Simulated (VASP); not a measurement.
# A VASP study of CdW (vdW-DF-cx): structure first, properties next, part 2 of 3

What structure does CdW take at this level, and what are its properties? The cell is invented: it takes the structure of a Materials Project entry for MgZr (space group 221 there), with all of its atoms replaced by other elements, volume scaled by an estimate. It may not be a known or stable phase. Left out of this account: 1 further run (elastic: elastic constants of a metal on too coarse a mesh).

VASP 6.6.1, plane waves and PAW; the level of theory is named at each step.

Still holding for the runs below: The k-mesh is coarse for a metal.

So far. Step 2 (Full relaxation (vdW-DF-cx)): It ends with forces that vanish by symmetry and a pressure of -0.04 GPa. The relaxed cell has a = 3.240 Å (conventional setting).

## Step 3: Second relaxation

Level of this step: vdW-DF-cx; plane waves and PAW (W, Cd); invented cell (VASP).

The basis stayed that of the start cell while the cell moved. A rerun from the cell reached resets it; the error of the finite cutoff stays.

The input, INCAR:

```
SYSTEM = CdW
PREC = Accurate
ENCUT = 400
EDIFF = 1E-06
NELM = 100
ISMEAR = 1
SIGMA = 0.2
LREAL = .FALSE.
ALGO = Normal
GGA = CX
AGGAC = 0
LUSE_VDW = .TRUE.
LASPH = .TRUE.
LORBIT = 11
LWAVE = .FALSE.
LCHARG = .FALSE.
IBRION = 2
NSW = 60
ISIF = 3
EDIFFG = -0.01
```

The input, POSCAR:

```
CdW
1.0
    3.2395507282      0.0000000000      0.0000000000
    0.0000000000      3.2395507282      0.0000000000
    0.0000000000      0.0000000000      3.2395507282
W Cd
1 1
Direct
    0.5000000000      0.5000000000      0.5000000000
    0.0000000000      0.0000000000      0.0000000000
```

The input, KPOINTS:

```
Automatic mesh
0
Gamma
6 6 6
0 0 0
```

The projector-augmented-wave data sets are W and Cd (PBE family, release 64).

On the command line:

```console
> mpirun -np 1 vasp_std
```

What it wrote:

```text
[banner, memory and clock lines left out]
running    1 mpi-ranks, on    1 nodes
 distrk:  each k-point on    1 cores,    1 groups
 distr:  one band on    1 cores,    1 groups

 POSCAR found type information on POSCAR W Cd
 POSCAR found :  2 types and       2 ions
 [... a notice as in an earlier step ...]

 [... a notice as in an earlier step ...]

 LDA part: xc-table for (Slater+PW92), standard interpolation
 POSCAR, INCAR and KPOINTS ok, starting setup
 FFT: planning ... GRIDC
 FFT: planning ... GRID_SOFT
 FFT: planning ... GRID
 WAVECAR not read
 entering main loop
       N       E                     dE             d eps       ncg     rms          rms(c)
DAV:   1     0.939206476714E+02    0.93921E+02   -0.82194E+03   520   0.109E+03
DAV:   2    -0.425494481028E+01   -0.98176E+02   -0.93967E+02   595   0.304E+02
DAV:   3    -0.745587663344E+01   -0.32009E+01   -0.30472E+01   645   0.554E+01
DAV:   4    -0.747956562921E+01   -0.23689E-01   -0.23684E-01   565   0.394E+00
DAV:   5    -0.747975412299E+01   -0.18849E-03   -0.18848E-03   630   0.289E-01    0.163E+01
DAV:   6    -0.680117966832E+01    0.67857E+00   -0.11589E+00   580   0.135E+01    0.836E+00
DAV:   7    -0.667955624126E+01    0.12162E+00   -0.41541E-01   609   0.566E+00    0.176E+00
DAV:   8    -0.667161420887E+01    0.79420E-02   -0.17290E-02   545   0.134E+00    0.570E-01
DAV:   9    -0.667097758915E+01    0.63662E-03   -0.78753E-04   615   0.353E-01    0.458E-02
DAV:  10    -0.667099745275E+01   -0.19864E-04   -0.80087E-05   621   0.822E-02    0.436E-02
DAV:  11    -0.667099490216E+01    0.25506E-05   -0.16843E-05   555   0.309E-02    0.542E-03
DAV:  12    -0.667099489289E+01    0.92682E-08   -0.49117E-07   295   0.835E-03
   1 F= -.66709949E+01 E0= -.66676626E+01  d E =-.667099E+01
 curvature:   0.00 expect dE= 0.000E+00 dE for cont linesearch  0.000E+00
 trial: gam= 0.00000 g(F)=  0.000E+00 g(S)=  0.171E-03 ort = 0.000E+00 (trialstep = 0.100E+01)
 search vector abs. value=  0.171E-03
 bond charge predicted
       N       E                     dE             d eps       ncg     rms          rms(c)
DAV:   1    -0.667301155269E+01   -0.20167E-02   -0.41467E-02   520   0.292E+00    0.352E-01
DAV:   2    -0.667108132196E+01    0.19302E-02   -0.58281E-03   535   0.134E+00    0.170E-01
DAV:   3    -0.667094239887E+01    0.13892E-03   -0.25984E-04   560   0.166E-01    0.905E-02
DAV:   4    -0.667091769439E+01    0.24704E-04   -0.43275E-05   583   0.467E-02    0.301E-02
DAV:   5    -0.667091692487E+01    0.76952E-06   -0.62573E-06   550   0.308E-02
   2 F= -.66709169E+01 E0= -.66675778E+01  d E =0.779680E-04
 trial-energy change:    0.000078  1 .order    0.000109   -0.000171    0.000390
 step:   0.3844(harm=  0.3049)  dis= 0.00000  next Energy=    -6.671030 (dE=-0.346E-04)
 bond charge predicted
       N       E                     dE             d eps       ncg     rms          rms(c)
DAV:   1    -0.667181872472E+01   -0.90103E-03   -0.15493E-02   520   0.178E+00    0.218E-01
DAV:   2    -0.667109593637E+01    0.72279E-03   -0.21731E-03   535   0.809E-01    0.106E-01
DAV:   3    -0.667103959021E+01    0.56346E-04   -0.97578E-05   560   0.103E-01    0.575E-02
DAV:   4    -0.667102698569E+01    0.12605E-04   -0.16517E-05   573   0.289E-02    0.186E-02
DAV:   5    -0.667102530154E+01    0.16841E-05   -0.22769E-06   430   0.192E-02    0.533E-03
DAV:   6    -0.667102511555E+01    0.18600E-06   -0.87413E-07   270   0.161E-02
   3 F= -.66710251E+01 E0= -.66676902E+01  d E =-.302227E-04
 curvature:  -0.15 expect dE=-0.104E-05 dE for cont linesearch -0.104E-05
 trial: gam= 0.00000 g(F)=  0.986E-66 g(S)=  0.689E-05 ort =-0.343E-04 (trialstep = 0.877E+00)
 search vector abs. value=  0.689E-05
 reached required accuracy - stopping structural energy minimisation
```

Elapsed: 44 s, on 1 MPI rank of Intel Xeon Platinum 8375C at 2.90GHz (Ice Lake), shared host; peak memory 0.26 GiB.

OUTCAR, selected parts (step 3):

```text
  LATTYP: Found a simple cubic cell.
 ALAT       =     3.2395507282

The static configuration has the point symmetry O_h .

 Found     20 irreducible k-points:

   ENCUT  =  400.0 eV  29.40 Ry    5.42 a.u.   5.28  5.28  5.28*2*pi/ulx,y,z

   NELECT =      18.0000    total number of electrons

 E-fermi :   5.3096

 k-point     1 :       0.0000    0.0000    0.0000
  band No.  band energies     occupation
    ...
      4      -3.2969      2.00000
      5      -3.2969      2.00000
      6      -3.2969      2.00000
      7       3.6051      2.00000
      8       3.6051      2.00000
      9       7.1903     -0.00000
     10       7.1903     -0.00000
     11       7.1903     -0.00000
     12      11.3550      0.00000
     13      11.3550      0.00000

 k-point     2 :       0.1667    0.0000    0.0000
  band No.  band energies     occupation
    ...
      4      -3.3355      2.00000
      5      -3.3355      2.00000
      6      -3.2646      2.00000
      7       3.5060      2.00000
      8       3.6375      2.00000
      9       6.2676     -0.00000
     10       6.2676     -0.00000
     11       7.1144     -0.00000
     12       9.5599      0.00000
     13      12.8495      0.00000

Total vdW correction in eV:      3.0747573

  Total        0.0097552      0.0097552      0.0097552      0.0000000      0.0000000     -0.0000000
  in kB        0.4603418      0.4603418      0.4603418      0.0000000      0.0000000     -0.0000000
  external PRESSURE =       0.4603418 kB  Pullay stress =       0.0000000 kB

  energy-cutoff  :      400.00
  volume of cell :       33.95
      direct lattice vectors                 reciprocal lattice vectors
     3.238091161  0.000000000 -0.000000000     0.308823918 -0.000000000  0.000000000
     0.000000000  3.238091161 -0.000000000    -0.000000000  0.308823918 -0.000000000
    -0.000000000  0.000000000  3.238091161     0.000000000  0.000000000  0.308823918

 POSITION                                       TOTAL-FORCE (eV/Angst)
 -----------------------------------------------------------------------------------
      1.61905      1.61905      1.61905         0.000000      0.000000      0.000000
      0.00000      0.00000      0.00000        -0.000000      0.000000     -0.000000
 -----------------------------------------------------------------------------------
    total drift:                                0.000000      0.000000      0.000000

  FREE ENERGIE OF THE ION-ELECTRON SYSTEM (eV)
  ---------------------------------------------------
  free  energy   TOTEN  =        -6.6710251155 eV

  energy  without entropy=       -6.6610202921  energy(sigma->0) =       -6.66769017

Total vdW correction in eV:      3.0747521

 total charge
# of ion       s       p       d       tot
------------------------------------------
    1        0.521   0.478   4.030   5.030
    2        0.578   0.576   9.429  10.583
--------------------------------------------------
tot          1.099   1.054  13.459  15.613

[... 5 parts as in an earlier step ...]

[... 6 further parts left out ...]
```

Little changed from the start: no atom moved by 0.005 Å and no cell edge by 0.1 %.

Numbers from this step:

| Item | Value |
| --- | --- |
| free energy (TOTEN) | -6.671 eV |
| energy at zero smearing | -6.668 eV |
| Fermi energy | 5.310 eV |
| pressure | 0.04603 GPa |
| SCF cycles over all ionic steps | 23 |

It ends with forces that vanish by symmetry and a pressure of 0.05 GPa. The volume moved by only 0.14 %, so the volume is settled.

## Step 4: Single point with fields (vdW-DF-cx)

The relaxed cell gets a fresh self-consistent run, on a basis set for its own volume, to fix the density and to check the remaining stress.

Changes to INCAR since step 3:

```diff
@@ -15,6 +15,5 @@
 LWAVE = .FALSE.
-LCHARG = .FALSE.
-IBRION = 2
-NSW = 60
-ISIF = 3
-EDIFFG = -0.01
+LCHARG = .TRUE.
+ISIF = 2
+LELF = .TRUE.
+LVHAR = .TRUE.
```

The input, POSCAR:

```
CdW
1.0
    3.2380911613      0.0000000000      0.0000000000
    0.0000000000      3.2380911613      0.0000000000
    0.0000000000      0.0000000000      3.2380911613
W Cd
1 1
Direct
    0.5000000000      0.5000000000      0.5000000000
    0.0000000000      0.0000000000      0.0000000000
```

KPOINTS is that of step 3.

On the command line:

```console
> mpirun -np 1 vasp_std
```

What it wrote:

```text
[... set-up lines as in an earlier step ...]
 entering main loop
       N       E                     dE             d eps       ncg     rms          rms(c)
DAV:   1     0.925754966668E+02    0.92575E+02   -0.85227E+03   544   0.110E+03
DAV:   2    -0.444943075208E+01   -0.97025E+02   -0.92522E+02   605   0.303E+02
DAV:   3    -0.745655142597E+01   -0.30071E+01   -0.29783E+01   640   0.544E+01
DAV:   4    -0.747895549888E+01   -0.22404E-01   -0.22394E-01   580   0.393E+00
DAV:   5    -0.747907360610E+01   -0.11811E-03   -0.11810E-03   625   0.259E-01    0.163E+01
DAV:   6    -0.680130514166E+01    0.67777E+00   -0.11563E+00   585   0.135E+01    0.839E+00
DAV:   7    -0.667942005905E+01    0.12189E+00   -0.41448E-01   609   0.565E+00    0.177E+00
DAV:   8    -0.667149908421E+01    0.79210E-02   -0.17002E-02   535   0.134E+00    0.568E-01
DAV:   9    -0.667086661342E+01    0.63247E-03   -0.79009E-04   625   0.353E-01    0.457E-02
DAV:  10    -0.667088647219E+01   -0.19859E-04   -0.75960E-05   634   0.810E-02    0.424E-02
DAV:  11    -0.667088416305E+01    0.23091E-05   -0.16594E-05   565   0.311E-02    0.545E-03
DAV:  12    -0.667088415931E+01    0.37351E-08   -0.46398E-07   315   0.833E-03
   1 F= -.66708842E+01 E0= -.66675493E+01  d E =-.100045E-01
```

Elapsed: 17 s, on 1 MPI rank; peak memory 0.26 GiB.

Parts of OUTCAR (step 4):

```text
  LATTYP: Found a simple cubic cell.
 ALAT       =     3.2380911613

The static configuration has the point symmetry O_h .

 Found     20 irreducible k-points:

   NELECT =      18.0000    total number of electrons

 E-fermi :   5.3096

 k-point     1 :       0.0000    0.0000    0.0000
  band No.  band energies     occupation
    ...
      4      -3.2968      2.00000
      5      -3.2968      2.00000
      6      -3.2968      2.00000
      7       3.6052      2.00000
      8       3.6052      2.00000
      9       7.1904     -0.00000
     10       7.1904     -0.00000
     11       7.1904     -0.00000
     12      11.3550      0.00000
     13      11.3550      0.00000

 k-point     2 :       0.1667    0.0000    0.0000
  band No.  band energies     occupation
    ...
      4      -3.3354      2.00000
      5      -3.3354      2.00000
      6      -3.2645      2.00000
      7       3.5060      2.00000
      8       3.6375      2.00000
      9       6.2676     -0.00000
     10       6.2676     -0.00000
     11       7.1144     -0.00000
     12       9.5599      0.00000
     13      12.8495      0.00000

Total vdW correction in eV:      3.0747516

  Total        0.0059943      0.0059943      0.0059943      0.0000000      0.0000000     -0.0000000
  in kB        0.2828649      0.2828649      0.2828649      0.0000000      0.0000000     -0.0000000
  external PRESSURE =       0.2828649 kB  Pullay stress =       0.0000000 kB

  energy-cutoff  :      400.00
  volume of cell :       33.95
      direct lattice vectors                 reciprocal lattice vectors
     3.238091161  0.000000000  0.000000000     0.308823918  0.000000000  0.000000000
     0.000000000  3.238091161  0.000000000     0.000000000  0.308823918  0.000000000
     0.000000000  0.000000000  3.238091161     0.000000000  0.000000000  0.308823918

 POSITION                                       TOTAL-FORCE (eV/Angst)
 -----------------------------------------------------------------------------------
      1.61905      1.61905      1.61905         0.000000      0.000000      0.000000
      0.00000      0.00000      0.00000         0.000000      0.000000      0.000000
 -----------------------------------------------------------------------------------
    total drift:                                0.000000      0.000000      0.000000

  FREE ENERGIE OF THE ION-ELECTRON SYSTEM (eV)
  ---------------------------------------------------
  free  energy   TOTEN  =        -6.6708841593 eV

  energy  without entropy=       -6.6608796125  energy(sigma->0) =       -6.66754931

Total vdW correction in eV:      3.0747500

[... 6 parts as in an earlier step ...]

[... 6 further parts left out ...]
```

This step gave:

- SCF cycles: 12
- pressure: 0.02829 GPa

Valence electrons inside each PAW sphere by angular momentum. Sphere charges, by row:

```tsv
atom	s (e)	p (e)	d (e)	tot (e)
W1	0.521	0.478	4.03	5.03
Cd2	0.578	0.576	9.429	10.58
```

Electrostatic potential energy in the ac plane at fractional y = 0.000, with atoms of Cd within 0.2 Å of it. With pseudopotentials it is smooth inside the atoms' cores, unlike the true potential.

Ten even steps from '_' (-16 eV) to '@' (2 eV):
```
______..::==##@@@@@@@@##==::..____
______..::==##@@@@@@@@##==::..____
......::--**%%@@@@@@@@%%**--::....
::::::--++##@@@@@@@@@@@@##++--::::
--====**##%%@@@@@@@@@@@@%%##**====
######%%@@@@@@@@@@@@@@@@@@@@%%####
@@@@@@@@@@@@@@@@@@@@@@@@@@@@@@@@@@
@@@@@@@@@@@@@@@@@@@@@@@@@@@@@@@@@@
@@@@@@@@@@@@@@@@@@@@@@@@@@@@@@@@@@
@@@@@@@@@@@@@@@@@@@@@@@@@@@@@@@@@@
######%%@@@@@@@@@@@@@@@@@@@@%%####
--====**##%%@@@@@@@@@@@@%%##**====
::::::--++##@@@@@@@@@@@@##++--::::
......::--**%%@@@@@@@@%%**--::....
______..::==##@@@@@@@@##==::..____
______..::==##@@@@@@@@##==::..____
______..::--##@@@@@@@@##--::..____
```
Columns run along a (3.2 Å; values clipped at the 3rd and 97th percentile), rows up along c (3.2 Å). Atoms in or near the plane, at fractional coordinates: Cd at (0.00, 0.00).

ELF in the ac plane at fractional y = 0.000, with atoms of Cd within 0.2 Å of it. It is the smooth field of the valence electrons, not physical close to the nuclei.

Ten even steps from '0' (0.00) to '9' (0.52):
```
00025534444355200
00135434554345310
22355445555445532
55554456666544555
55444577777754445
33345778888775433
44456789999876544
44556789999876554
44556789999876554
44456789999876544
33345778888775433
55444577777754445
55554456666544555
22355445555445532
00135434554345310
00025534444355200
10025534444355200
```
Columns run along a (3.2 Å), rows up along c (3.2 Å). Atoms in or near the plane, at fractional coordinates: Cd at (0.00, 0.00).

Valence density in the ac plane at fractional y = 0.000, with atoms of Cd within 0.2 Å of it. It is the smooth field of the valence electrons, not physical close to the nuclei.

Ten even steps from '_' (0.2 e/Å³) to '@' (9.7 e/Å³):
```
%%##++--..________________..--++##
**++--::____________________::--++
----::..____________________..::--
....____________________________..
__________________________________
__________________________________
__________________________________
__________________________________
__________________________________
__________________________________
__________________________________
__________________________________
....____________________________..
----::..____________________..::--
**++--::____________________::--++
%%##++--..________________..--++##
@@%%**--..________________..--**%%
```
Columns run along a (3.2 Å), rows up along c (3.2 Å). Atoms in or near the plane, at fractional coordinates: Cd at (0.00, 0.00).

In this run the pressure is 0.03 GPa, small enough to go on.

## Step 5: Bands along the symmetry lines (vdW-DF-cx)

Levels along the symmetry lines show where the bands peak and cross; KPOINTS_OPT computes them in the converged potential.

Changes to INCAR since step 4:

```diff
@@ -15,5 +15,2 @@
 LWAVE = .FALSE.
-LCHARG = .TRUE.
-ISIF = 2
-LELF = .TRUE.
-LVHAR = .TRUE.
+LCHARG = .FALSE.
```

POSCAR is that of step 4.

KPOINTS is that of step 4.

The input, KPOINTS_OPT:

```
Line mode
16
Line-mode
Reciprocal
  0.00000000   0.00000000   0.00000000 GAMMA
  0.00000000   0.50000000   0.00000000 X

  0.00000000   0.50000000   0.00000000 X
  0.50000000   0.50000000   0.00000000 M

  0.50000000   0.50000000   0.00000000 M
  0.00000000   0.00000000   0.00000000 GAMMA

  0.00000000   0.00000000   0.00000000 GAMMA
  0.50000000   0.50000000   0.50000000 R

  0.50000000   0.50000000   0.50000000 R
  0.00000000   0.50000000   0.00000000 X

  0.50000000   0.50000000   0.00000000 M
  0.50000000   0.50000000   0.50000000 R
```

On the command line:

```console
> mpirun -np 1 vasp_std
```

What it wrote:

```text
[... set-up lines as in an earlier step ...]
 entering main loop
       N       E                     dE             d eps       ncg     rms          rms(c)
[... 12 cycles as in an earlier step ...]
   1 F= -.66708842E+01 E0= -.66675493E+01  d E =-.100045E-01
 Start KPOINTS_OPT (optional k-point list driver)
k-point batch [1-20\96]
       N       E                     dE             ncg
DAV:   1     0.168062698002E+04   -0.34524E+04      544
DAV:   2    -0.293401042718E+03   -0.19740E+04      625
DAV:   3    -0.347362413281E+03   -0.53961E+02      580
DAV:   4    -0.347650307503E+03   -0.28789E+00      640
DAV:   5    -0.347653315910E+03   -0.30084E-02      625
DAV:   6    -0.347653391653E+03   -0.75742E-04      611
DAV:   7    -0.347653393992E+03   -0.23393E-05      448
DAV:   8    -0.347653394090E+03   -0.98026E-07      443
[...]
k-point batch [81-96\96]
       N       E                     dE             ncg
DAV:   1     0.318641728759E+04   -0.10080E+05      440
DAV:   2     0.175839214768E+04   -0.14280E+04      451
DAV:   3     0.170708230588E+04   -0.51310E+02      531
DAV:   4     0.170663941688E+04   -0.44289E+00      451
DAV:   5     0.170663645258E+04   -0.29643E-02      511
DAV:   6     0.170663641663E+04   -0.35952E-04      476
DAV:   7     0.170663641612E+04   -0.51074E-06      406
```

The job ended after 24 s (1 MPI rank; peak memory 0.26 GiB).

Parts of OUTCAR (step 5):

```text
   NELECT =      18.0000    total number of electrons

 E-fermi :   5.3096

Total vdW correction in eV:      3.0747516

Total vdW correction in eV:      3.0747500

[... 20 parts as in an earlier step ...]

[... 2 further parts left out ...]
```

Spin-orbit coupling is off here; with elements this heavy it splits and shifts levels by tenths of an eV or more.

Electronic bands along the path, in eV, zero at the Fermi level; # counts the bands kept:

```tsv
point	#6	#7	#8	#9	#10	#11
Γ	-8.61	-1.70	-1.70	1.88	1.88	1.88
0.53 of the way	-8.23	-2.00	-1.93	0.20	0.20	1.71
X	-5.84	-4.40	-2.12	-0.65	-0.65	1.58
0.47 of the way	-4.58	-4.34	-1.35	-0.58	0.06	1.30
M	-4.45	-1.37	-0.93	-0.93	1.02	1.02
0.47 of the way	-6.80	-2.22	-1.36	-0.84	0.28	1.34
Γ	-8.61	-1.70	-1.70	1.88	1.88	1.88
0.47 of the way	-6.66	-1.49	-1.49	-0.42	0.10	0.10
R	-3.61	-3.61	-3.61	2.55	3.10	3.10
0.47 of the way	-4.44	-3.28	-2.14	-0.04	0.84	2.52
X	-5.84	-4.40	-2.12	-0.65	-0.65	1.58
jump to M	-4.45	-1.37	-0.93	-0.93	1.02	1.02
0.47 of the way	-4.18	-2.56	-2.56	-0.06	3.03	3.31
R	-3.61	-3.61	-3.61	2.55	3.10	3.10
```

Of the projections kept (W, Cd), the largest for each band there; the rest of the weight can lie on other orbitals:

```tsv
point	#6	#7	#8	#9	#10	#11
Γ	Cd 0.97	W 0.87	W 0.87	W 0.96	W 0.96	W 0.96
X	W 0.77	Cd 0.74	W 1.00	W 0.92	W 0.92	W 1.00
M	W 0.52	W 0.82	W 0.54	W 0.54	W 0.89	W 0.89
Γ	Cd 0.97	W 0.87	W 0.87	W 0.96	W 0.96	W 0.96
R	W 0.80	W 0.80	W 0.80	Cd 1.00	W 1.00	W 1.00
X	W 0.77	Cd 0.74	W 1.00	W 0.92	W 0.92	W 1.00
```

The electronic bands as a text plot (rows in eV, shown from -8.0 to 4.2 only):

```
    3.9 |                                         *          **
    3.4 |                                    *   *
    2.9 |                                   * ***  *        *****
    2.4 |                                    *  **             **
    1.9 |*****                 *****       **    *  *      *
    1.4 | *   ********    ***** *   *      *      *  ******   *
    0.9 |  *          ****    ***   ***   *       ****
    0.4 |   *       **    **** *     * * *         *  *      *
   -0.1 |    **   **          *       * **             **
   -0.7 |      ***************         **           ** ***  *
   -1.2 |           *  ******                         *   **
   -1.7 |****     **   **    *************          ****   *
   -2.2 |    *****    *  *  **            *             **  *
   -2.7 |                 **               *      **         *
   -3.2 |     *      *                      **   ***          *
   -3.7 |      *                             *****  *         ***
   -4.2 |       **  *                       *     ** *  ******
   -4.7 |         ********                **        ****
   -5.2 |         *       *                            *
   -5.7 |       **         *                            **
   -6.2 |      *                         *
   -6.7 |                   *           *
   -7.2 |     *              *         *
   -7.7 |    *                        *
         Γ      X      M          Γ            R        X|M     R
```

There is no gap at this level.

(Continued in part 3 of 3.)

[Lines on the potential files, build, host, timing and source positions are cut from VASP's logs without a mark.]

[Logs are printed without paths, hosts, clocks, repeated set-up lines and the standing remarks that a program may print on its own settings, such as how far it seeks lower states.]

[Hosts, paths, dates, database ids (printed as entryN), source tags and the programs' standing remarks are cut or masked in the printed files.]

[A measured line is paired with the nearest computed mode of its activity, which favours agreement.]

[In band tables of VASP the shares of atoms and orbitals are scaled to a sum of 1 inside the atoms' spheres.]
